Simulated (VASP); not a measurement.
# InSi15C15 (a cell with a defect) in VASP: single point with PBE

Aim: the single point of InSi15C15 (a cell with a defect) with PBE.

Everything below comes from runs of VASP 6.6.1. Logs are shortened: lines on timing, memory, paths and dates and some standing lists are left out, and cuts for length are marked.

## (1) The cell of the first run

The cell holds a defect, 31 atoms: a = 6.188 Å, b = 6.188 Å, c = 10.129 Å, α = 90.00°, β = 90.00°, γ = 120.00°.

## (2) Single point, PBE, collinear spin

File INCAR:

```
PREC     = Accurate       # precision mode
ENCUT    = 520            # plane-wave cutoff, eV
EDIFF    = 1E-6           # SCF threshold, eV
ISMEAR   = -1             # smearing method
SIGMA    = 0.01           # smearing width, eV
LREAL    = Auto         
LASPH    = True           # aspherical terms in the spheres
NELM     = 200            # most SCF steps
ALGO     = Normal         # electronic algorithm
ISIF     = 2              # what is computed and relaxed
LWAVE    = False          # write WAVECAR
LCHARG   = True           # write CHGCAR
ISPIN    = 2              # spin polarisation
MAGMOM   = 0 0 0 0.01 0.01 0.01 0.01 0.01 0.01 0.01 0.01 0 0.01 0.01 0 0.01 0.01 0.01 0 -0.01 0 0.03 0.02 -0.01 -0.01 0.04 0.02 0.01 0 -0.01 0 # initial moments
LORBIT   = 11             # projections on sites
NUPDOWN  = 1.0            # fixed moment
GGA      = PE             # functional
LELF     = True           # ELF
LVHAR    = True         
NBANDS   = 92             # bands
NELECT   = 135.0        
GGA_COMPAT= False
```

File KPOINTS:

```
regular mesh
0
Gamma
  1 1 1
```

File POSCAR:

```
InSi15C15
1.0
    6.1879230256      0.0000000581      0.0000000000
   -3.0939615631      5.3588985078      0.0000000000
    0.0000000000      0.0000000000     10.1287833594
Si In C
15 1 15
Direct
    0.3395314920      0.1704910053      0.9376993222
    0.0199592588      0.0273735908      0.6860834266
   -0.0091619245     -0.0088170021      0.1848045793
    0.3361060700      0.6689322609      0.9373730757
    0.1647467694      0.8352336268      0.4344446128
    0.0033796026      0.5123484027      0.6867990305
   -0.0043487476      0.4920038058      0.1885749804
    0.8347832854      0.1700375258      0.9375587782
    0.6638319059      0.3426387774      0.4415612460
    0.5073186372      0.0073638709      0.6850592836
    0.4946519737     -0.0051536493      0.1884018107
    0.8370179692      0.6717760433      0.9352576330
    0.6674957140      0.8272456200      0.4367952469
    0.5123031368      0.5128217269      0.6839902642
    0.4892112124      0.4924145790      0.1875832426
    0.1209257750      0.2428828090      0.4595773654
    0.3516206704      0.1798333315      0.7550282130
    0.1539501790      0.3192884477      0.2386112213
    0.0007891568      0.0010200084     -0.0018845603
    0.3397754079      0.6733135442      0.7504507816
    0.1609968663      0.8261487044      0.2462198698
   -0.0119250821      0.5135916523      0.5060142868
    0.0001732560      0.5033179398      0.0004793158
    0.8384176679      0.1786056068      0.7534759117
    0.6607293173      0.3311463158      0.2510968951
    0.4990365847      0.0019038888      0.4993395997
    0.5011914968      0.0021034470      0.0020140261
    0.8450270091      0.6836994194      0.7507344168
    0.6535446853      0.8248790261      0.2452784231
    0.5149934590      0.5138162426      0.5039425216
    0.5030514670      0.5030694820      0.0000191599
```

Potentials or basis: VASP PAW PBE potentials, release 64 (Si, In_d, C).

Launch:

```console
cat potpaw_PBE.64/Si/POTCAR potpaw_PBE.64/In_d/POTCAR potpaw_PBE.64/C/POTCAR > POTCAR
mpirun -np 1 vasp_gam > vasp.out
```

OUTCAR:

```text
PREC = Accurate
   ENCUT = 520
   EDIFF = 1E-6
   ISMEAR = -1
   LREAL = Auto
   LASPH = True
   NELM = 200
   ISIF = 2
   ISPIN = 2
   LORBIT = 11
   NUPDOWN = 1.0
   GGA = PE
   NELECT = 135.0

 ion  position               nearest neighbor table
   1  0.340  0.170  0.938-  17 1.85  27 1.88  31 1.89  19 1.92  15 3.06   8 3.07   2 3.07  12 3.09
                             4 3.09   4 3.09  11 3.10  12 3.10  10 3.11   8 3.12   3 3.12
   2  0.020  0.027  0.686-  17 1.91  24 1.91  28 1.95  16 2.57  14 3.03   6 3.05   1 3.07  10 3.08
                             8 3.10  10 3.11   5 3.13   6 3.14
   3  0.991  0.991  0.185-  18 1.84  19 1.89  21 1.90  29 1.91  12 3.05   8 3.08  11 3.08   7 3.08
                            13 3.08   5 3.09  16 3.09  15 3.09  15 3.10   7 3.10  11 3.11   1 3.12
   4  0.336  0.669  0.937-  31 1.89  20 1.89  27 1.90  23 1.91  11 3.08  15 3.09  12 3.09   1 3.09
                             8 3.09   8 3.09   1 3.09  12 3.10   6 3.10  14 3.12   7 3.13  10 3.13
   5  0.165  0.835  0.434-  22 1.87  21 1.91  26 1.91  16 2.68  13 3.05  11 3.06   9 3.08   3 3.09
                             6 3.09   7 3.10   9 3.12   2 3.13  10 3.13  13 3.14  16 3.55
   6  0.003  0.512  0.687-  22 1.83  28 1.88  24 1.91  20 1.92  14 3.04   2 3.05  12 3.06   9 3.08
                             5 3.09  10 3.09  10 3.10   4 3.10   8 3.13  16 3.13   2 3.14  14 3.15
   7  0.996  0.492  0.189-  18 1.85  21 1.88  25 1.90  23 1.91  15 3.05   8 3.07   3 3.08  11 3.09
                             5 3.10  11 3.10   3 3.10   9 3.12   4 3.13  15 3.14  12 3.14  16 3.42
   8  0.835  0.170  0.938-  24 1.87  23 1.90  19 1.90  27 1.90   1 3.07   7 3.07   3 3.08  12 3.09
                             4 3.09   4 3.09   2 3.10  12 3.10  10 3.10   1 3.12  11 3.13   6 3.13
   9  0.664  0.343  0.442-  30 1.83  22 1.86  26 1.92  25 1.93  13 2.99  14 3.00  10 3.05   5 3.08
                             6 3.08  16 3.10  15 3.11   5 3.12   7 3.12  16 3.19
  10  0.507  0.007  0.685-  26 1.88  17 1.90  24 1.91  20 1.91   9 3.05  14 3.08   2 3.08   6 3.09
                             6 3.10   8 3.10  13 3.11   2 3.11  14 3.11   1 3.11   5 3.13   4 3.13
  11  0.495  0.995  0.188-  29 1.85  21 1.88  27 1.89  25 1.91   5 3.06   3 3.08   4 3.08   7 3.09
                            15 3.09  15 3.10   1 3.10   7 3.10   3 3.11  13 3.11   8 3.13
  12  0.837  0.672  0.935-  28 1.87  19 1.88  23 1.90  31 1.91   3 3.05   6 3.06  14 3.08   8 3.09
                             1 3.09   4 3.09   4 3.10   8 3.10   1 3.10   7 3.14
  13  0.667  0.827  0.437-  30 1.81  29 1.94  26 1.94  16 2.71   9 2.99  14 3.02   5 3.05   3 3.08
                            15 3.10  10 3.11  11 3.11   5 3.14  16 3.51
  14  0.512  0.513  0.684-  30 1.82  28 1.91  20 1.91  17 1.92   9 3.00  13 3.02   2 3.03   6 3.04
                            10 3.08  12 3.08  10 3.11   4 3.12  16 3.13   6 3.15
  15  0.489  0.492  0.188-  18 1.87  29 1.88  25 1.90  31 1.90   7 3.05   1 3.06   4 3.09  11 3.09
                             3 3.09   3 3.10  11 3.10  13 3.10   9 3.11   7 3.14  16 3.41
  16  0.121  0.243  0.460-  30 2.21  22 2.25  18 2.28   2 2.57   5 2.68  13 2.71   3 3.09   9 3.10
                            14 3.13   6 3.13   9 3.19  15 3.41   7 3.42  13 3.51   5 3.55
  17  0.352  0.180  0.755-   1 1.85  10 1.90   2 1.91  14 1.92
  18  0.154  0.319  0.239-   3 1.84   7 1.85  15 1.87  16 2.28
  19  0.001  0.001  0.998-  12 1.88   3 1.89   8 1.90   1 1.92
  20  0.340  0.673  0.750-   4 1.89  14 1.91  10 1.91   6 1.92
  21  0.161  0.826  0.246-  11 1.88   7 1.88   3 1.90   5 1.91
  22  0.988  0.514  0.506-   6 1.83   9 1.86   5 1.87  16 2.25
  23  0.000  0.503  0.000-  12 1.90   8 1.90   7 1.91   4 1.91
  24  0.838  0.179  0.753-   8 1.87  10 1.91   2 1.91   6 1.91
  25  0.661  0.331  0.251-  15 1.90   7 1.90  11 1.91   9 1.93
  26  0.499  0.002  0.499-  10 1.88   5 1.91   9 1.92  13 1.94
  27  0.501  0.002  0.002-   1 1.88  11 1.89   4 1.90   8 1.90
  28  0.845  0.684  0.751-  12 1.87   6 1.88  14 1.91   2 1.95
  29  0.654  0.825  0.245-  11 1.85  15 1.88   3 1.91  13 1.94
  30  0.515  0.514  0.504-  13 1.81  14 1.82   9 1.83  16 2.21
  31  0.503  0.503  0.000-   1 1.89   4 1.89  15 1.90  12 1.91

  LATTYP: Found a hexagonal cell.
 ALAT       =     6.1879230256
 C/A-ratio  =     1.6368631797

  Lattice vectors:

 A1 = (   6.1879230256,   0.0000000581,   0.0000000000)
 A2 = (  -3.0939615631,   5.3588985078,   0.0000000000)
 A3 = (   0.0000000000,   0.0000000000,  10.1287833594)

Analysis of symmetry for initial positions (statically):
=====================================================================
 Subroutine PRICEL returns:
 Original cell was already a primitive cell.

 Routine SETGRP: Setting up the symmetry group for a
 hexagonal supercell.

 Subroutine GETGRP returns: Found  1 space group operations
 (whereof  1 operations were pure point group operations)
 out of a pool of 24 trial point group operations.

The static configuration has the point symmetry C_1 .

Analysis of symmetry for dynamics (positions and initial velocities):
=====================================================================
 Subroutine PRICEL returns:
 Original cell was already a primitive cell.

 Routine SETGRP: Setting up the symmetry group for a
 hexagonal supercell.

 Subroutine GETGRP returns: Found  1 space group operations
 (whereof  1 operations were pure point group operations)
[... 150 lines left out ...]
   EDIFF  = 0.1E-05   stopping-criterion for ELM
   LREAL  =      T    real-space projection
   EDIFFG = 0.1E-04   stopping-criterion for IOM
   NSW    =      0    number of steps for IOM
   IBRION =     -1    ionic relax: 0-MD 1-quasi-New 2-CG
   NFREE  =      0    steps in history (QN), initial steepest desc. (CG)
   ISIF   =      2    stress and relaxation
   ISYM   =      2    0-nonsym 1-usesym 2-fastsym
   POTIM  = 0.5000    time-step for ionic-motion
   TEBEG  =    0.0;   TEEND  =   0.0 temperature during run
   PSTRESS=    0.0 pullay stress
   NELECT =     135.0000    total number of electrons
   NUPDOWN=       1.0000    fix difference up-down
   EMIN   =  10.00;   EMAX   =-10.00  energy-range for DOS
   EFERMI =   0.00;   METHOD = LEGACY
   ISMEAR =    -1;   SIGMA  =   0.01  broadening in eV -4-tet -1-fermi 0-gaus
   EFERMI_NEDOS =   21; number of points for ismear=-14 and -15
   IALGO  =     38    algorithm
   IMIX   =      4    mixing-type and parameters
     AMIX     =   0.40;   BMIX     =  1.00
     AMIX_MAG =   1.60;   BMIX_MAG =  1.00
  volume/ion in A,a.u.               =      10.83        73.12
  Fermi-wavevector in a.u.,A,eV,Ry     =   1.208167  2.283104 19.859971  1.459667
  Thomas-Fermi vector in A             =   2.343783
   LORBIT       =     11    0 simple, 1 ext, 2 COOP (PROOUT), +10 PAW based schemes
   GGA     = PE    functional components
   LHFCALC =     F    Hartree Fock is set to
   AEXX    =    0.0000 exact exchange contribution
   IVDW    =     0    specifies the selected vdW correction
   LEPSILON=     F    determine dielectric tensor
   LRPA    =     F    only Hartree local field effects (RPA)
 spin polarized calculation
  energy-cutoff  :      520.00
  volume of cell :      335.88
 maximum number of plane-waves:      4519
 NGX is ok and might be reduce to    48
   NGX = 23   NGY = 23   NGZ = 37

 number of electron     134.9999996 magnetization       0.9999448

 Free energy of the ion-electron system (eV)
  ---------------------------------------------------
  ext. energy  EPLUGINS =         0.00000000
  ---------------------------------------------------
  free energy    TOTEN  =      -186.09131361 eV

  energy without entropy =     -186.09126442  energy(sigma->0) =     -186.09128901

 E-fermi :  10.2902     XC(G=0): -11.3290

 val. band max:       10.1905602058   @ k =   0.0000   0.0000   0.0000
 cond. band min:      10.3585105935   @ k =   0.0000   0.0000   0.0000
 fundamental gap:      0.1679503877
 Fermi energy:        10.2733768414

 spin component 1

 k-point     1 :       0.0000    0.0000    0.0000
  band No.  band energies     occupation
      1      -7.1139      1.00000
      2      -6.2686      1.00000
      3      -6.1869      1.00000
      4      -5.9136      1.00000
      5      -5.8664      1.00000
      6      -5.7659      1.00000
[... 71 lines left out ...]
     78      12.6826      0.00000
     79      12.7446      0.00000
 Fermi energy:        10.2901781100

 spin component 2

 k-point     1 :       0.0000    0.0000    0.0000
  band No.  band energies     occupation
      1      -7.0687      1.00000
      2      -6.2579      1.00000
      3      -6.1630      1.00000
      4      -5.8791      1.00000
      5      -5.8591      1.00000
      6      -5.7580      1.00000
[... 71 lines left out ...]
     78      12.7858      0.00000
     79      12.8036      0.00000
 [bands above 79 left out]

------------------------ aborting loop because EDIFF is reached ----------------------------------------

  FORCE on cell =-STRESS in cart. coord.  units (eV):
  Direction    XX          YY          ZZ          XY          YZ          ZX
  --------------------------------------------------------------------------------------
  -------------------------------------------------------------------------------------
  Total       40.1892236     33.9064295     40.8466856     -1.9390887      6.1131575      1.3386160
  in kB      191.7089901    161.7390629    194.8451884     -9.2497615     29.1607338      6.3854112
  external PRESSURE =     182.7644138 kB  Pullay stress =       0.0000000 kB

 VOLUME and BASIS-vectors are now :
 -----------------------------------------------------------------------------
  energy-cutoff  :      520.00
  volume of cell :      335.88
      direct lattice vectors                 reciprocal lattice vectors
     6.187923026  0.000000058  0.000000000     0.161605112  0.093302757  0.000000000
    -3.093961563  5.358898508  0.000000000    -0.000000002  0.186605511  0.000000000
     0.000000000  0.000000000 10.128783359     0.000000000  0.000000000  0.098728541

 POSITION                                       TOTAL-FORCE (eV/Angst)
 -----------------------------------------------------------------------------------
      1.57350      0.91364      9.49775        -0.213817      0.231531      0.526452
      0.03881      0.14669      6.94919        -0.311032     -1.329809      2.277701
      3.06455      5.31165      1.87185         0.139159      0.293896     -0.224802
      0.01015      3.58474      9.49445        -0.194067     -0.150227      0.317166
     -1.56474      4.47593      4.40040         0.831788     -1.397627     -1.426788
     -1.56427      2.74562      6.95644         0.136234      0.073677      1.690986
[... 23 lines left out ...]
      1.59701      2.75349      5.10432         1.381937     -0.075284      0.284366
      1.55637      2.69590      0.00019        -0.063259      0.053283     -0.073836
 -----------------------------------------------------------------------------------
    total drift:                                0.024427     -0.020108     -0.007483

  FREE ENERGIE OF THE ION-ELECTRON SYSTEM (eV)
  ---------------------------------------------------
  free  energy   TOTEN  =      -186.0913136060 eV

  energy  without entropy=     -186.0912644168  energy(sigma->0) =     -186.09128901

 total charge

# of ion       s       p       d       tot
------------------------------------------
    1        0.674   1.005   0.000   1.678
    2        0.729   0.995   0.000   1.724
    3        0.670   1.004   0.000   1.674
    4        0.671   0.991   0.000   1.663
    5        0.710   0.942   0.000   1.652
    6        0.678   1.001   0.000   1.679
[... 23 lines left out ...]
   30        0.818   1.773   0.000   2.591
   31        0.784   1.799   0.000   2.583
--------------------------------------------------
tot         23.038  42.494   9.971  75.503

 magnetization (x)

# of ion       s       p       d       tot
------------------------------------------
    1        0.001   0.003   0.000   0.003
    2       -0.002   0.001   0.000  -0.001
    3        0.000   0.002   0.000   0.003
    4       -0.000   0.005   0.000   0.005
    5       -0.002   0.011   0.000   0.009
    6        0.001   0.010   0.000   0.011
[... 23 lines left out ...]
   30        0.002  -0.011   0.000  -0.009
   31        0.001  -0.004   0.000  -0.004
--------------------------------------------------
tot          0.109   0.081   0.007   0.198
```

Run time: 2.5 min. Hardware: 1 thread of Intel Xeon 8481C, shared host; peak memory 0.56 GiB.

What came out:

| Property | Result |
| --- | --- |
| Free energy | -186.0913 eV |
| Largest force | 2.656 eV/Å |
| Net moment | 1.00 μB per cell |
| Site moments | Si +0.00, -0.00, +0.01, +0.02 (each value once); In +0.01; C +0.01, +0.00, -0.00, -0.01, +0.03, +0.02 (each value once) μB |
| Valence electrons inside the program's atomic spheres | Si 1.68, 1.72, 1.67, 1.66, 1.65, 1.69 (each value once); In 11.73; C 2.59, 2.58, 2.57, 2.55, 2.56, 2.54, 2.60 (each value once) |

Forces in eV/Å, atoms in the order of the input:
```
Si  -0.214  0.232  0.526
Si  -0.311 -1.330  2.278
Si   0.139  0.294 -0.225
Si  -0.194 -0.150  0.317
Si   0.832 -1.398 -1.427
Si   0.136  0.074  1.691
Si  -0.055  0.132 -0.003
Si   0.045  0.248  0.276
Si   0.176 -0.427 -1.121
Si   0.453 -0.327  1.661
Si  -0.425  0.125  0.216
Si  -0.096 -0.248  0.336
Si  -1.389 -0.445 -1.451
Si   0.103  0.555  1.913
Si  -0.171 -0.201 -0.079
In  -0.159  1.263 -0.918
C    0.544  0.477 -0.787
C   -0.148  0.017 -1.480
C    0.088 -0.016 -0.258
C   -0.098 -0.065 -0.790
C    0.390 -0.093 -0.004
C   -0.873  0.840  0.073
C    0.188  0.114 -0.324
C   -0.302  0.396 -0.642
C    0.088 -0.090  0.227
C    0.083  0.552 -0.125
C    0.030 -0.229 -0.239
C   -0.108 -0.308 -0.101
C   -0.072  0.031  0.249
C    1.382 -0.075  0.284
C   -0.063  0.053 -0.074
```

Caveat: the k points lie up to 1.17 Å⁻¹ apart, too coarse for converged energies, forces and pressures; the cell carries a net charge on a neutralising background, which shifts energy and pressure; the cell is charged against a uniform background, so pressure and absolute levels hang on convention; spin-orbit coupling is left out, which moves the levels of the heavy elements; the total moment is fixed, so each spin has its own Fermi level and the state may be an excited one.
